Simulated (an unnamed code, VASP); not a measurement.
# Cross-check of TaC between VASP and the unnamed code, part 2 of 2

One calculation is typed for both programs; each brings its own data sets. How far apart do they land? The cell is taken from a series of runs on this material, whose earlier steps may have relaxed, scaled, displaced or heated it; both programs get it as it stands.

VASP 6.6.1 and the unnamed code.

So far: The structure; VASP: zone-centre phonons, PBEsol, pair 1.

## (3) the unnamed code: zone-centre phonons, PBEsol, pair 1

Level of this step: the unnamed code beside VASP: Kohn-Sham DFT, plane waves, PBEsol (unnamed code).

The unnamed code runs on its PAW soft_1 files.

The same cell, functional, mesh and smearing now go to the unnamed code, which takes its cutoff from its data sets.

File input.yaml:

```yaml
crystal:
  lattice:
    - [0.0, 2.2641566397, 2.2080241924]
    - [2.2641566397, 0.0, 2.2080241924]
    - [2.2641566397, 2.2641566397, 0.0]
  atoms:
    - { symbol: C, position: [0.5, 0.5, 0.5] }
    - { symbol: Ta, position: [0.0, 0.0, 0.0] }
kpoints:
  mp_grid: { grid: [16, 16, 16] }
hamiltonian:
  xc: pbesol
  pseudopotentials: { kind: paw, paw: { folder: soft_1 }, xc_functional: pbe }
scf:
  occupations: { method: methfessel_paxton, width: 0.2 }
output:
  eigenvalues: true
phonons:
  method: dfpt
```

Command:

```console
dft run input.yaml --threads 4 --pin off --max-ram 10240MiB --backend cpu --events-out ev --progress --plain --runs-dir out
```

Numbers of over 12 decimals in the logs are rounded to 6 here.

The program printed:

```text
zone centre: on kpoints.mp_grid the ground state, and the responses unless they are solved on pairs of k-points, stand on 621 of the mesh's 4096 k-points, reduced under 8 symmetry operations, with k and −k counted as one. Each operation leaves every solved displacement unchanged or reverses it
Engine: dft, aarch64-unknown-linux-gnu
Pseudopotentials: kind: paw
Pseudopotential: C, paw, valence charge 4, recommended cutoff 420 eV (normal), soft_1/C.paw
Pseudopotential: Ta, paw, valence charge 13, recommended cutoff 420 eV (normal), soft_1/Ta.paw
Functional definition: PBEsol
  exchange = pbesol_x
  correlation = pbesol_c
Crystal: 2 atoms, lattice volume = 22.638 Å³
Basis set: ecut = 420 eV, 443 PW (Γ), exchange–correlation on 48×48×48 points (8 copies of the dense FFT grid, shifted against one another)
Bands: 13, of which v1, the nominal top of the filled ones, is band 9 counted from 1 (8 counted from 0)
Symmetry: 16 space group operations
k-points: 621 of 4096 (irreducible under 8 space group operations)
Non-local potential: C, projectors of the file, l = 0: 2, l = 1: 2, l = 2: 1
Non-local potential: Ta, projectors of the file, l = 0: 3, l = 1: 2, l = 2: 2, l = 3: 1
PAW form: soft (Blöchl's): semilocal exchange-correlation on the pseudo side does not see the compensation charge
PAW frozen core: C, regenerated for the run's functional, and the local potential with it (the file was generated under x = pbe(κ = 0.804, μ = 0.219515), c = pbe(β = 0.066725))
PAW frozen core: Ta, regenerated for the run's functional, and the local potential with it (the file was generated under x = pbe(κ = 0.804, μ = 0.219515), c = pbe(β = 0.066725))
PAW one-centre angular grid: C, 110 points (default); XC on 64 Gauss nodes
PAW one-centre angular grid: Ta, 590 points (default); XC on 64 Gauss nodes
Initial density: superposition of atomic densities (chi_scale 0.1, normalization cell, long waves kept (reshape's long-wave potential 0.00 eV rms))
Initial wavefunctions: pseudopotential atomic-orbital guess
Functional: x = pbesol(κ = 0.804, μ = 0.123457), c = pbesol(β = 0.046)
SCF iter   1: F=—  HF=-10056.239813 eV  |F-HF|=—  |Δ(HF+E_count)|=         —  Δρ=9.97e-2  dr2=3.25e0  ethr=3.10e-3  ⟨swp⟩=5.0  Hψ=87321  notcnv=0
automatic band count: the SCF goes on with 17 bands, as 13 were too few: they end inside the smearing window of the response
preconditioner: auto → none  [metal: Δε(μ)=0.020 eV  Ē_g=14.909 eV  σ=0.200 eV  W_gap=0.08  n_scr=8 (ndim 8)  ℏωp=23.4 eV  f_vac=0.000  D(μ)=0.60/eV (n_scr^D=0)  sad-step TF]
SCF iter   2: F=—  HF=-10055.895021 eV  |F-HF|=—  |Δ(HF+E_count)|=   3.45e-1  S|Δr|=    0.00e0  Δρ=7.54e-2  dr2=1.87e0  ethr=3.10e-3  ⟨swp⟩=1.1  Hψ=15594  notcnv=0  defer=70
SCF iter   3: F=—  HF=-10055.447504 eV  |F-HF|=—  |Δ(HF+E_count)|=   4.48e-1  S|Δr|=    0.00e0  Δρ=1.95e-2  dr2=1.22e-1  ethr=3.10e-3  ⟨swp⟩=2.1  Hψ=14576  notcnv=0  defer=70
SCF iter   4: F=—  HF=-10055.416797 eV  |F-HF|=—  |Δ(HF+E_count)|=   3.07e-2  S|Δr|=    0.00e0  Δρ=7.37e-4  dr2=7.73e-5  ethr=7.19e-4  ⟨swp⟩=1.1  Hψ=15130  notcnv=0  defer=1557
SCF iter   5: F=—  HF=-10055.416817 eV  |F-HF|=—  |Δ(HF+E_count)|=   1.95e-5  S|Δr|=    0.00e0  Δρ=1.02e-4  dr2=1.45e-6  ethr=4.54e-7  ⟨swp⟩=2.1  Hψ=12529  notcnv=0  defer=1605
SCF iter   6: F=—  HF=-10055.416817 eV  |F-HF|=—  |Δ(HF+E_count)|=   2.19e-7  S|Δr|=    0.00e0  Δρ=2.05e-5  dr2=2.19e-8  ethr=8.56e-9  ⟨swp⟩=2.0  Hψ=13750  notcnv=0  defer=1697
SCF iter   7: F=—  HF=-10055.416817 eV  |F-HF|=—  |Δ(HF+E_count)|=   1.46e-8  S|Δr|=    0.00e0  Δρ=2.47e-6  dr2=9.69e-10  ethr=1.29e-10  ⟨swp⟩=1.4  Hψ=9841  notcnv=0  defer=1697
SCF iter   8: F=-10055.416817 eV  HF=-10055.416817 eV  |F-HF|=3.64e-12  |Δ(HF+E_count)|=  1.82e-12  S|Δr|=    0.00e0  Δρ=2.26e-7  dr2=7.42e-12  ethr=1.00e-12  ⟨swp⟩=9.6  Hψ=55935  notcnv=0
SCF 1 converged in 8 iterations: F = -10055.416817 eV  dr2 = 7.42e-12
  greatest PAW one-centre occupation: 0.999 electrons in one spin orbital (limit 2), on the Ta atom at site 1 (counted from 0), in its partial waves of l = 0
DFPT response loops at Γ: preconditioner auto → Kerker (q_TF=auto, 2.601 Å⁻¹) (partly filled bands, converged f_vac=0.000); β = 1.00, the filter's whole step (`scf.mixing.beta` (0.50) is not read by the response loops under this deck's `scf.mixing.preconditioner`; to damp them name `kerker` or `kerker_dos`, under which they read `scf.mixing.beta`, and type it under 1.00, their step now; both keys bind the ground state too); Broyden in place of MSR1
SCF converged after 8 iterations
Stability not checked: this state was not tested for a lower state beside it, because cold or Methfessel-Paxton smearing, or corrected tetrahedra, fill the levels in a way that the test cannot read (fill_not_monotonic; see scf.lower_state_search)
Free energy (F): -10055.416817 eV
Harris-Foulkes:  -10055.416817 eV  (|F-HF|=3.64e-12)
Internal energy: -10055.418462 eV  (E = F + TS)
E sigma→0 (E₀):  -10055.417228 eV
Entropy (-TS):   0.001645 eV (0.822 meV/atom)
Fermi energy:    19.257242 eV
--- Per-component energies (eV) ---
  E_band       = -76.197682
  E_kinetic    = 478.085208
  E_local      = -563.083756  (includes V_loc(G=0)·N_el)
  E_nonlocal   = 14.783599
  E_hartree    = 199.361624
  E_xc         = -366.143782
  E_vxc        = -292.126643  (∫ρ·V_xc dr)
  E_paw        = -8277.222050  (= ΣΔE_a)
  E_vpaw       = -112.579399  (= ΣTr[D̂ρ^β])
  E_aug_tail   = 0.000122  (compensation charges beyond the density's cutoff)
  E_ewald      = -1541.434240
  E_core_change = 0.234813  (= ΣΔE_core)
  E_smearing   = 0.001645  (= −TS)
  E_closure    = 0.000000  (closes the sum)
  Σ components = -10055.416817   (vs F -10055.416817, Δ=0.00e0)
--- Band table (eV; the first three rows and the last of 621) ---
  k-point 0: bands = [... 5 lower, 17.8550, 17.8550, 18.1369, 18.7539, 18.7539, 18.8881, 19.7164, 19.9998, ... 4 higher]
  k-point 1: bands = [... 5 lower, 17.3457, 17.6025, 17.7962, 18.3864, 18.4903, 19.1514, 20.5513, 20.8223, ... 4 higher]
  k-point 2: bands = [... 5 lower, 16.3382, 16.7709, 16.9266, 18.5518, 18.6482, 19.5455, 21.8514, 22.1488, ... 4 higher]
  k-point 620: bands = [... 5 lower, 14.7851, 14.8676, 17.3999, 17.3999, 21.8009, 23.2216, 23.2216, 26.0091, ... 4 higher]
--- Phonons (Γ-DFPT): 4 representative perturbations + reference, on 621 of 4096 k-points (Σ response iterations 12) ---
  k mesh reduced under 8 symmetry operations, with k and −k counted as one. Each operation leaves every solved displacement unchanged or reverses it
  ASR residual: 1.568e-4 → 0.000e0 eV/Å²; symmetrization residual: 6.703e-7 eV/Å²
  ASR residual per site (eV/Å²): 1.47e-4 1.57e-4
  Γ frequencies (cm⁻¹): 0.00 0.00 0.00 494.48 494.48 585.34
  non-analytic LO–TO correction: not included (Born effective charges unavailable; polar crystals: no LO–TO splitting at Γ)
```

Wall time 23 s (4 threads of Arm Neoverse V1, shared host); peak memory 0.82 GiB.

## (4) Differences

Known differences besides the potentials themselves: the data sets hold 17 valence electrons in the unnamed code (on its PAW soft_1 files) and 15 in VASP; the cutoff is 420 eV in the unnamed code and 600 eV in VASP; the unnamed code makes its cores anew for this functional, VASP keeps those of its PBE data sets. Total energies have different zeros and are not compared.

Compared:

```
                  quantity  unnamed  VASP  difference
optical mode 1 to 2 (cm⁻¹)   494.5  495.2     -0.15 %
     optical mode 3 (cm⁻¹)   585.3  586.3     -0.16 %
```

Modes are paired by rising frequency, not by their patterns, so a pair may set unlike modes beside each other; they are those without the splitting of longitudinal modes.

## (5) the unnamed code: zone-centre phonons, PBEsol, pair 2

Second derivatives magnify differences that forces hide, and they need a tight electronic threshold. The cell compared in this pair holds 23.01 Å³, against 22.64 Å³ for the pair before.

The cell is taken from a series of runs on this material, whose earlier steps may have relaxed, scaled, displaced or heated it; both programs get it as it stands.

input.yaml, the sections that differ from step 3:

```yaml
crystal:
  lattice:
    - [0.0, 2.2863542538, 2.2006396565]
    - [2.2863542538, 0.0, 2.2006396565]
    - [2.2863542538, 2.2863542538, 0.0]
  atoms:
    - { symbol: C, position: [0.5, 0.5, 0.5] }
    - { symbol: Ta, position: [0.0, 0.0, 0.0] }
# kpoints, hamiltonian, scf, output, phonons: as in step 3
```

The program printed:

```text
[...]
Crystal: 2 atoms, lattice volume = 23.007 Å³
Basis set: ecut = 420 eV, 443 PW (Γ), exchange–correlation on 48×48×48 points (8 copies of the dense FFT grid, shifted against one another)
Bands: 13, of which v1, the nominal top of the filled ones, is band 9 counted from 1 (8 counted from 0)
Symmetry: 16 space group operations
k-points: 621 of 4096 (irreducible under 8 space group operations)
[...]
k-point 2: bands = [... 5 lower, 16.0335, 16.4311, 16.6590, 18.2089, 18.3546, 19.2037, 21.3819, 21.7889, ... 4 higher]
  k-point 620: bands = [... 5 lower, 14.5230, 14.6427, 17.0094, 17.0094, 21.4115, 22.7815, 22.7815, 25.5429, ... 4 higher]
[...]
ASR residual: 1.736e-4 → 0.000e0 eV/Å²; symmetrization residual: 7.201e-7 eV/Å²
  ASR residual per site (eV/Å²): 1.47e-4 1.74e-4
  Γ frequencies (cm⁻¹): 0.00 0.00 0.00 460.68 460.68 593.17
[...]
[key lines of the parts left out:]
SCF converged after 8 iterations
Free energy (F): -10055.363965 eV
Fermi energy:    18.934097 eV
```

Wall time 23 s (4 threads of Arm Neoverse V1, shared host); peak memory 0.83 GiB.

## (6) VASP: zone-centre phonons, PBEsol, pair 2

The same cell, functional, mesh and smearing now go to VASP, with its own data sets.

File INCAR:

```
SYSTEM = TaC
PREC = Accurate
ENCUT = 600
EDIFF = 1E-08
NELM = 120
ISMEAR = 1
SIGMA = 0.2
LREAL = .FALSE.
ALGO = Normal
GGA = PS
NBANDS = 13
LASPH = .TRUE.
LORBIT = 11
LWAVE = .FALSE.
LCHARG = .FALSE.
ISIF = 2
IBRION = 8
GGA_COMPAT = .FALSE.
KPAR = 2
```

File POSCAR:

```
TaC
1.0
    0.0000000000      2.2863542538      2.2006396565
    2.2863542538      0.0000000000      2.2006396565
    2.2863542538      2.2863542538      0.0000000000
C Ta
1 1
Direct
    0.5000000000      0.5000000000      0.5000000000
    0.0000000000      0.0000000000      0.0000000000
```

File KPOINTS:

```
Automatic mesh
0
Gamma
16 16 16
0 0 0
```

PAW data sets: C and Ta_pv (PBE family, release 64).

Command:

```console
mpirun -np 2 vasp_std
```

The program printed:

```text
[banner, memory and clock lines left out]
running    2 mpi-ranks, on    1 nodes
[...]
[... a notice as in an earlier step ...]

 LDA part: xc-table for (Slater+PW92), standard interpolation
 POSCAR, INCAR and KPOINTS ok, starting setup
[...]
entering main loop
       N       E                     dE             d eps       ncg     rms          rms(c)
DAV:   1     0.874240267219E+02    0.87424E+02   -0.86382E+03  9074   0.125E+03
DAV:   2    -0.236198187866E+02   -0.11104E+03   -0.10589E+03 11049   0.316E+02
DAV:   3    -0.266880390519E+02   -0.30682E+01   -0.30340E+01 11165   0.468E+01
DAV:   4    -0.267110938205E+02   -0.23055E-01   -0.23043E-01 10049   0.439E+00
[...]
DAV:  12    -0.234337641600E+02    0.91545E-08   -0.82822E-06 10664   0.273E-02    0.422E-03
DAV:  13    -0.234337637181E+02    0.44195E-06   -0.38904E-07 10662   0.470E-03    0.228E-03
DAV:  14    -0.234337637244E+02   -0.62892E-08   -0.46209E-08 10094   0.199E-03
   1 F= -.23433764E+02 E0= -.23433719E+02  d E =-.133038E-03
[...]
RMM:  11    -0.171800063663E+00   -0.28647E-06   -0.20717E-07 31930   0.205E-04    0.328E-06
RMM:  12    -0.171800124563E+00   -0.60900E-07   -0.11074E-07 35139   0.110E-04    0.167E-06
RMM:  13    -0.171800132185E+00   -0.76217E-08   -0.81342E-08 31577   0.623E-05    0.196E-06
 first order change of Fermi-energy  -0.92816E-05
 force on displaced ion       2 direction 1 :  -8.814   0.000   0.000
 Linear response progress:
  Degree of freedom:   4/  4
       N       E                     dE             d eps       ncg     rms          rms(c)
RMM:   1    -0.139838973984E+00   -0.13984E+00    0.11317E+01  9410   0.272E+01
RMM:   2    -0.169648102829E+00   -0.29809E-01   -0.28551E-02 14090   0.163E+00    0.136E-01
RMM:   3    -0.168494168037E+00    0.11539E-02   -0.18848E-03 16552   0.327E-01    0.662E-02
RMM:   4    -0.167634883129E+00    0.85928E-03   -0.31257E-04 17464   0.138E-01    0.219E-02
[...]
RMM:  11    -0.167366095733E+00   -0.24085E-06   -0.11741E-09 18344   0.208E-04    0.496E-06
RMM:  12    -0.167366153150E+00   -0.57417E-07    0.17020E-08 18582   0.114E-04    0.133E-06
RMM:  13    -0.167366158570E+00   -0.54203E-08    0.29696E-09 17630   0.660E-05    0.190E-06
 first order change of Fermi-energy   0.18163E-03
 force on displaced ion       2 direction 3 :   0.000   0.000 -14.630
 Linear response finished
```

OUTCAR, selected parts (step 6):

```text
  Total       -3.0733252     -3.0733252      0.1001152      0.0000000      0.0000000      0.0000000
  in kB     -214.0193890   -214.0193890      6.9717980      0.0000000      0.0000000      0.0000000
  external PRESSURE =    -140.3556600 kB  Pullay stress =       0.0000000 kB

 POSITION                                       TOTAL-FORCE (eV/Angst)
 -----------------------------------------------------------------------------------
      2.28635      2.28635      2.20064         0.000000      0.000000      0.000000
      0.00000      0.00000      0.00000         0.000000      0.000000     -0.000000
 -----------------------------------------------------------------------------------
    total drift:                                0.000000      0.000000      0.000000

[... 1 part as in an earlier step ...]

[... 1 further part left out ...]
```

## (7) Differences

What differs besides the data sets and the points named for the pairs above, as far as they apply: the data sets hold 17 valence electrons in the unnamed code (on its PAW soft_1 files) and 15 in VASP. Total energies have different zeros and are not compared.

Both answers:

```
                  quantity  unnamed  VASP  difference
optical mode 1 to 2 (cm⁻¹)   460.7  461.3     -0.14 %
     optical mode 3 (cm⁻¹)   593.2  594.2     -0.18 %
```

Modes are paired by rising frequency, not by their patterns, so a pair may set unlike modes beside each other; they are those without the splitting of longitudinal modes.

## (8) Summary of results

- r.m.s. difference of the optical zone-centre modes, each program's sorted by frequency (zone-centre phonons, PBEsol, pair 1): 0.83 cm⁻¹
- r.m.s. difference of the optical zone-centre modes, each program's sorted by frequency (zone-centre phonons, PBEsol, pair 2): 0.79 cm⁻¹

What this shows: The r.m.s. difference of the optical zone-centre modes, each program's sorted by frequency is 0.83 cm⁻¹ (zone-centre phonons, PBEsol, pair 1). The data sets hold unlike numbers of valence electrons (17 in the unnamed code and 15 in VASP), so part of the differences may come from the potentials. Such differences can come from data sets, numerical settings and the points named under the comparisons, not from the functional's error against experiment.

[Lines on the potential files, build, host, timing and source positions are cut from VASP's logs without a mark.]

[Logs are printed without paths, hosts, clocks, repeated set-up lines and the standing remarks that a program may print on its own settings, such as how far it seeks lower states.]

[Hosts, paths, dates, database ids (printed as entryN), source tags and the programs' standing remarks are cut or masked in the printed files.]

[VASP runs that did not converge can be left out without a line of their own.]
